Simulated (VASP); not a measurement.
# Cu3Pd (Pm-3m) in VASP: notebook, part 2 of 2

VASP 6.6.1.

## 3. Single point, PBEsol (equal strain along all axes, cell held: -4.0 %)

INCAR reads:

```
ALGO = Fast ; EDIFF = 1E-7
ENCUT = 520 ; GGA = PS
ISIF = 2 ; ISMEAR = 0
LASPH = True ; LCHARG = False
LREAL = False ; LWAVE = False
NBANDS = 30 ; NELM = 80
PREC = Accurate ; SIGMA = 0.1
```

KPOINTS reads:

```
k-points
0
Gamma
  14 14 14
```

POSCAR reads:

```
Cu3Pd
1.0
    3.5076506096      0.0000000000      0.0000000000
    0.0000000000      3.5076506096      0.0000000000
    0.0000000000      0.0000000000      3.5076506096
Cu Pd
3 1
Direct
    0.0000000000      0.5000000000      0.5000000000
    0.5000000000      0.0000000000      0.5000000000
    0.5000000000      0.5000000000      0.0000000000
    0.0000000000      0.0000000000      0.0000000000
```

Potentials or basis: VASP PAW PBE potentials, release 64 (Cu, Pd).

The run is started by

```
$ cat potpaw_PBE.64/Cu/POTCAR potpaw_PBE.64/Pd/POTCAR > POTCAR
$ mpirun -np 1 vasp_std > vasp.out
```

OUTCAR:

```text
EDIFF = 1E-7
   ENCUT = 520
   GGA = PS
   ISIF = 2
   ISMEAR = 0
   LASPH = True
   LREAL = False
   NELM = 80
   PREC = Accurate

 ion  position               nearest neighbor table
   1  0.000  0.500  0.500-   2 2.48   3 2.48   4 2.48   3 2.48   4 2.48   2 2.48   4 2.48   4 2.48
                             2 2.48   3 2.48   3 2.48   2 2.48
   2  0.500  0.000  0.500-   1 2.48   3 2.48   4 2.48   3 2.48   4 2.48   1 2.48   3 2.48   3 2.48
                             1 2.48   4 2.48   4 2.48   1 2.48
   3  0.500  0.500  0.000-   1 2.48   2 2.48   4 2.48   1 2.48   2 2.48   2 2.48   4 2.48   2 2.48
                             1 2.48   4 2.48   1 2.48   4 2.48
   4  0.000  0.000  0.000-   1 2.48   2 2.48   3 2.48   1 2.48   2 2.48   1 2.48   3 2.48   1 2.48
                             2 2.48   3 2.48   2 2.48   3 2.48

  LATTYP: Found a simple cubic cell.
 ALAT       =     3.5076506096

  Lattice vectors:

 A1 = (   3.5076506096,   0.0000000000,   0.0000000000)
 A2 = (   0.0000000000,   3.5076506096,   0.0000000000)
 A3 = (   0.0000000000,   0.0000000000,   3.5076506096)

Analysis of symmetry for initial positions (statically):
=====================================================================
 Subroutine PRICEL returns:
 Original cell was already a primitive cell.

 Routine SETGRP: Setting up the symmetry group for a
 simple cubic supercell.

 Subroutine GETGRP returns: Found 48 space group operations
 (whereof 48 operations were pure point group operations)
 out of a pool of 48 trial point group operations.

The static configuration has the point symmetry O_h .

Analysis of symmetry for dynamics (positions and initial velocities):
=====================================================================
 Subroutine PRICEL returns:
 Original cell was already a primitive cell.

 Routine SETGRP: Setting up the symmetry group for a
 simple cubic supercell.

 Subroutine GETGRP returns: Found 48 space group operations
 (whereof 48 operations were pure point group operations)
 out of a pool of 48 trial point group operations.

[... 121 lines left out ...]
   IALGO  =     68    algorithm
   IMIX   =      4    mixing-type and parameters
     AMIX     =   0.40;   BMIX     =  1.00
     AMIX_MAG =   1.60;   BMIX_MAG =  1.00
  volume/ion in A,a.u.               =      10.79        72.81
  Fermi-wavevector in a.u.,A,eV,Ry     =   1.635114  3.089917 36.376498  2.673597
  Thomas-Fermi vector in A             =   2.726641
   LORBIT       =      0    0 simple, 1 ext, 2 COOP (PROOUT), +10 PAW based schemes
   GGA     = PS    functional components
   LHFCALC =     F    Hartree Fock is set to
   AEXX    =    0.0000 exact exchange contribution
   IVDW    =     0    specifies the selected vdW correction
   LEPSILON=     F    determine dielectric tensor
   LRPA    =     F    only Hartree local field effects (RPA)
 non-spin polarized calculation
 RMM-DIIS sequential band-by-band and
 Gauss-broadening in eV      SIGMA  =   0.10
  energy-cutoff  :      520.00
  volume of cell :       43.16
 maximum number of plane-waves:      1189
 NGX is ok and might be reduce to    28
   NGX = 13   NGY = 13   NGZ = 13

 number of electron      43.0000042 magnetization

 Free energy of the ion-electron system (eV)
  ---------------------------------------------------
  ext. energy  EPLUGINS =         0.00000000
  ---------------------------------------------------
  free energy    TOTEN  =       -18.80074089 eV

  energy without entropy =      -18.79379397  energy(sigma->0) =      -18.79726743

 E-fermi :  10.1461     XC(G=0): -13.9533

 val. band max:       10.1202285902   @ k =   0.5000   0.4286   0.4286
 cond. band min:      10.1501576634   @ k =   0.3571   0.2143   0.1429
 fundamental gap:      0.0299290732
 Fermi energy:        10.1460914670

 k-point     1 :       0.0000    0.0000    0.0000
  band No.  band energies     occupation
      1       0.2835      2.00000
      2       3.8301      2.00000
      3       3.8301      2.00000
      4       4.7455      2.00000
      5       4.7455      2.00000
      6       4.7455      2.00000
[... 781 lines left out ...]
     29      23.5100      0.00000
     30      24.4387      0.00000

 [... further k-points ...]
[... 5 lines left out ...]
  --------------------------------------------------------------------------------------
  -------------------------------------------------------------------------------------
  Total        8.0108538      8.0108538      8.0108538      0.0000000     -0.0000000      0.0000000
  in kB      297.3996177    297.3996177    297.3996177      0.0000000     -0.0000000      0.0000000
  external PRESSURE =     297.3996177 kB  Pullay stress =       0.0000000 kB

 VOLUME and BASIS-vectors are now :
 -----------------------------------------------------------------------------
  energy-cutoff  :      520.00
  volume of cell :       43.16
      direct lattice vectors                 reciprocal lattice vectors
     3.507650610  0.000000000  0.000000000     0.285091108  0.000000000  0.000000000
     0.000000000  3.507650610  0.000000000     0.000000000  0.285091108  0.000000000
     0.000000000  0.000000000  3.507650610     0.000000000  0.000000000  0.285091108

 POSITION                                       TOTAL-FORCE (eV/Angst)
 -----------------------------------------------------------------------------------
      0.00000      1.75383      1.75383         0.000000      0.000000      0.000000
      1.75383      0.00000      1.75383         0.000000      0.000000      0.000000
      1.75383      1.75383      0.00000         0.000000      0.000000      0.000000
      0.00000      0.00000      0.00000         0.000000      0.000000      0.000000
 -----------------------------------------------------------------------------------
    total drift:                                0.000000      0.000000      0.000000

  FREE ENERGIE OF THE ION-ELECTRON SYSTEM (eV)
  ---------------------------------------------------
  free  energy   TOTEN  =       -18.8007408917 eV

  energy  without entropy=      -18.7937939706  energy(sigma->0) =      -18.79726743
```

stdout:

```text
POSCAR found type information on POSCAR CuPd
 POSCAR found :  2 types and       4 ions
 scaLAPACK will be used
 -----------------------------------------------------------------------------
|                                                                             |
|                                                                             |
|     You enforced a specific xc type in the INCAR file but a different       |
|     I HOPE YOU KNOW WHAT YOU ARE DOING!                                     |
|                                                                             |
 -----------------------------------------------------------------------------

 LDA part: xc-table for (Slater+PW92), standard interpolation
 POSCAR, INCAR and KPOINTS ok, starting setup
 FFT: planning ... GRIDC
 FFT: planning ... GRID_SOFT
 FFT: planning ... GRID
 WAVECAR not read
 entering main loop
WARNING in EDDRMM: call to ZHEGV failed, returncode =   6  3     30
WARNING in EDDRMM: call to ZHEGV failed, returncode =   8  4     29
WARNING in EDDRMM: call to ZHEGV failed, returncode =   6  3     29
WARNING in EDDRMM: call to ZHEGV failed, returncode =   8  4     29
 num prob WARNING in EDDRMM: call to ZHEGV failed, returncode =   8  4     29
 num prob RMM:  19    -0.188007408917E+02   -0.91393E-07   -0.91488E-07  7433   0.578E-03
```

Wall time 5.7 min (1 thread of Intel Xeon 8259CL, shared host); peak memory 0.26 GiB.

Results:

- Free energy: -18.8007 eV
- Pressure: 29.7 GPa
- Band gap on the k mesh: zero (an odd number of electrons rules out a gap without spin polarisation)

Levels at points of the mesh, in eV from the Fermi level:
| k point | band 18 | band 19 | band 20 | band 21 | band 22 | band 23 | band 24 | band 25 |
| --- | --- | --- | --- | --- | --- | --- | --- | --- |
| (0.00, 0.00, 0.00) | -0.90 | -0.37 | -0.37 | -0.37 | 1.97 | 1.97 | 1.97 | 9.32 |
| (0.50, 0.00, 0.00) | -1.86 | -1.77 | -1.35 | -1.34 | -0.40 | 7.63 | 7.63 | 7.90 |
| (0.50, 0.50, 0.00) | -2.18 | -1.86 | -1.86 | 0.10 | 0.10 | 1.37 | 1.50 | 10.14 |
| (0.50, 0.50, 0.50) | -0.97 | -0.97 | -0.80 | -0.80 | -0.54 | -0.54 | -0.54 | 5.89 |

Caveat: the cell differs from its parent crystal (equal strain along all axes, cell held: -4.0 %); the cell stands under pressure; the PAW data sets were made with another functional, which shifts forces and pressure a little.

## 4. Single point, PBEsol (equal strain along all axes, cell held: -2.0 %)

INCAR reads:

```
ALGO = Fast
EDIFF = 1E-6
ENCUT = 520
GGA = PS
ISIF = 2
ISMEAR = 0
LASPH = T
LCHARG = T
LELF = T
LREAL = F
LVHAR = T
LWAVE = F
NBANDS = 30
NELM = 100
PREC = Accurate
SIGMA = 0.1
```

KPOINTS is that of step 3.

POSCAR reads:

```
Cu3Pd
1.0
    3.5807266639      0.0000000000      0.0000000000
    0.0000000000      3.5807266639      0.0000000000
    0.0000000000      0.0000000000      3.5807266639
Cu Pd
3 1
Direct
    0.0000000000      0.5000000000      0.5000000000
    0.5000000000      0.0000000000      0.5000000000
    0.5000000000      0.5000000000      0.0000000000
    0.0000000000      0.0000000000      0.0000000000
```

The run is started by

```
$ cat potpaw_PBE.64/Cu/POTCAR potpaw_PBE.64/Pd/POTCAR > POTCAR
$ mpirun -np 1 vasp_std > vasp.out
```

Run time: 5.4 min. Hardware: 1 thread of Intel Xeon 8259CL, shared host; peak memory 0.27 GiB.

The run converged. Its results:

- Free energy: -19.1666 eV
- Pressure: 13.2 GPa
- Band gap on the k mesh: zero (an odd number of electrons rules out a gap without spin polarisation)

Levels at points of the mesh, in eV from the Fermi level:
```csv
k point,band 19,band 20,band 21,band 22,band 23,band 24,band 25,band 26
"(0.00, 0.00, 0.00)",-0.38,-0.38,-0.38,2.02,2.02,2.02,8.87,9.15
"(0.50, 0.00, 0.00)",-1.64,-1.27,-1.26,-0.41,7.35,7.35,7.60,7.60
"(0.50, 0.50, 0.00)",-1.74,-1.74,0.07,0.07,1.26,1.39,9.79,11.23
"(0.50, 0.50, 0.50)",-0.93,-0.77,-0.77,-0.38,-0.38,-0.38,5.47,5.47
```

Caveat: the cell differs from its parent crystal (equal strain along all axes, cell held: -2.0 %); the cell stands under pressure; the PAW data sets were made with another functional, which shifts forces and pressure a little.

## 5. Single point, PBEsol

This run uses another cell than the first one, of 12.19 Å³/atom.

INCAR reads:

```
  ALGO = Fast
  EDIFF = 1E-6
  ENCUT = 520
  GGA = PS
  ISIF = 2
  ISMEAR = 0
  LASPH = True
  LCHARG = False
  LREAL = False
  LWAVE = False
  NBANDS = 30
  NELM = 100
  PREC = Accurate
  SIGMA = 0.1
```

KPOINTS is that of step 4.

POSCAR reads:

```
Cu3Pd
1.0
    3.6538027183      0.0000000000      0.0000000000
    0.0000000000      3.6538027183      0.0000000000
    0.0000000000      0.0000000000      3.6538027183
Cu Pd
3 1
Direct
    0.0000000000      0.5000000000      0.5000000000
    0.5000000000      0.0000000000      0.5000000000
    0.5000000000      0.5000000000      0.0000000000
    0.0000000000      0.0000000000      0.0000000000
```

The run is started by

```
$ cat potpaw_PBE.64/Cu/POTCAR potpaw_PBE.64/Pd/POTCAR > POTCAR
$ mpirun -np 1 vasp_std > vasp.out
```

Wall time 5.7 min (1 thread of Intel Xeon 8259CL, shared host); peak memory 0.27 GiB.

It converged, with:

| Property | Result |
| --- | --- |
| Free energy | -19.2836 eV |
| Pressure | 0.6 GPa |
| Band gap on the k mesh | zero (an odd number of electrons rules out a gap without spin polarisation) |

Levels at points of the mesh, in eV from the Fermi level:
| k point | band 20 | band 21 | band 22 | band 23 | band 24 | band 25 |
| --- | --- | --- | --- | --- | --- | --- |
| (0.00, 0.00, 0.00) | -0.39 | -0.39 | 2.06 | 2.06 | 2.06 | 8.46 |
| (0.50, 0.00, 0.00) | -1.20 | -1.20 | -0.41 | 7.10 | 7.10 | 7.31 |
| (0.50, 0.50, 0.00) | -1.62 | 0.05 | 0.05 | 1.16 | 1.29 | 9.47 |
| (0.50, 0.50, 0.50) | -0.74 | -0.74 | -0.22 | -0.22 | -0.22 | 5.09 |

Caveat: the PAW data sets were made with another functional, which shifts forces and pressure a little.

## 6. Single point, PBEsol (equal strain along all axes, cell held: +2.0 %)

INCAR reads:

```
ALGO     = Fast           # electronic algorithm
EDIFF    = 1E-6           # SCF threshold, eV
ENCUT    = 520            # plane-wave cutoff, eV
GGA      = PS             # functional
ISIF     = 2              # what is computed and relaxed
ISMEAR   = 0              # smearing method
LASPH    = T              # aspherical terms in the spheres
LCHARG   = F              # write CHGCAR
LREAL    = F              # projectors in reciprocal space
LWAVE    = F              # write WAVECAR
NBANDS   = 30             # bands
NELM     = 80             # most SCF steps
PREC     = Accurate       # precision mode
SIGMA    = 0.1            # smearing width, eV
```

KPOINTS is that of step 5.

POSCAR reads:

```
Cu3Pd
1.0
    3.7268787727      0.0000000000      0.0000000000
    0.0000000000      3.7268787727      0.0000000000
    0.0000000000      0.0000000000      3.7268787727
Cu Pd
3 1
Direct
    0.0000000000      0.5000000000      0.5000000000
    0.5000000000      0.0000000000      0.5000000000
    0.5000000000      0.5000000000      0.0000000000
    0.0000000000      0.0000000000      0.0000000000
```

Potentials or basis: VASP PAW PBE potentials, release 64 (Cu, Pd).

The run is started by

```
$ cat potpaw_PBE.64/Cu/POTCAR potpaw_PBE.64/Pd/POTCAR > POTCAR
$ mpirun -np 1 vasp_std > vasp.out
```

Wall time 5.4 min (1 thread of Intel Xeon 8259CL, shared host); peak memory 0.28 GiB.

It converged, with:

* Free energy: -19.2048 eV
* Pressure: -9.0 GPa
* Band gap on the k mesh: zero (an odd number of electrons rules out a gap without spin polarisation)

Levels at points of the mesh, in eV from the Fermi level:
| k point | band 19 | band 20 | band 21 | band 22 | band 23 | band 24 | band 25 | band 26 |
| --- | --- | --- | --- | --- | --- | --- | --- | --- |
| (0.00, 0.00, 0.00) | -0.40 | -0.40 | -0.40 | 2.10 | 2.10 | 2.10 | 8.07 | 8.07 |
| (0.50, 0.00, 0.00) | -1.43 | -1.14 | -1.14 | -0.42 | 6.86 | 6.86 | 7.05 | 7.05 |
| (0.50, 0.50, 0.00) | -1.52 | -1.52 | 0.03 | 0.03 | 1.07 | 1.20 | 9.16 | 10.43 |
| (0.50, 0.50, 0.50) | -0.72 | -0.72 | -0.70 | -0.07 | -0.07 | -0.07 | 4.73 | 4.73 |

Caveat: the cell differs from its parent crystal (equal strain along all axes, cell held: +2.0 %); the cell stands under tension; the PAW data sets were made with another functional, which shifts forces and pressure a little.

## 7. Overview

```csv
cell,further INCAR settings,gap on the mesh (eV),pressure (GPa)
"a = 3.435 Å, 4 atoms",ALGO = Fast; EDIFF = 1e-06; NBANDS = 30,none,53.0
"a = 3.508 Å, 4 atoms",ALGO = Fast; EDIFF = 1e-07; NBANDS = 30,none,29.7
"a = 3.581 Å, 4 atoms",ALGO = Fast; EDIFF = 1e-06; NBANDS = 30,none,13.2
"a = 3.654 Å, 4 atoms",ALGO = Fast; EDIFF = 1e-06; NBANDS = 30,none,0.6
"a = 3.727 Å, 4 atoms",ALGO = Fast; EDIFF = 1e-06; NBANDS = 30,none,-9.0
```

Alike in all rows: task single point; level PBEsol; potentials or basis VASP PAW PBE potentials, release 64 (Cu, Pd); no spin polarisation; k mesh 14 × 14 × 14; cutoff (eV) 520; smearing gaussian 0.1 eV.

Caveats: the PAW data sets were made with another functional, which shifts forces and pressure a little; the cell stands under pressure (at least some runs); the cell stands under tension (at least some runs).

Absolute energies hang on the potentials; compare differences alone.

The gap in the log of VASP goes by the Fermi energy; the results here count the filled bands.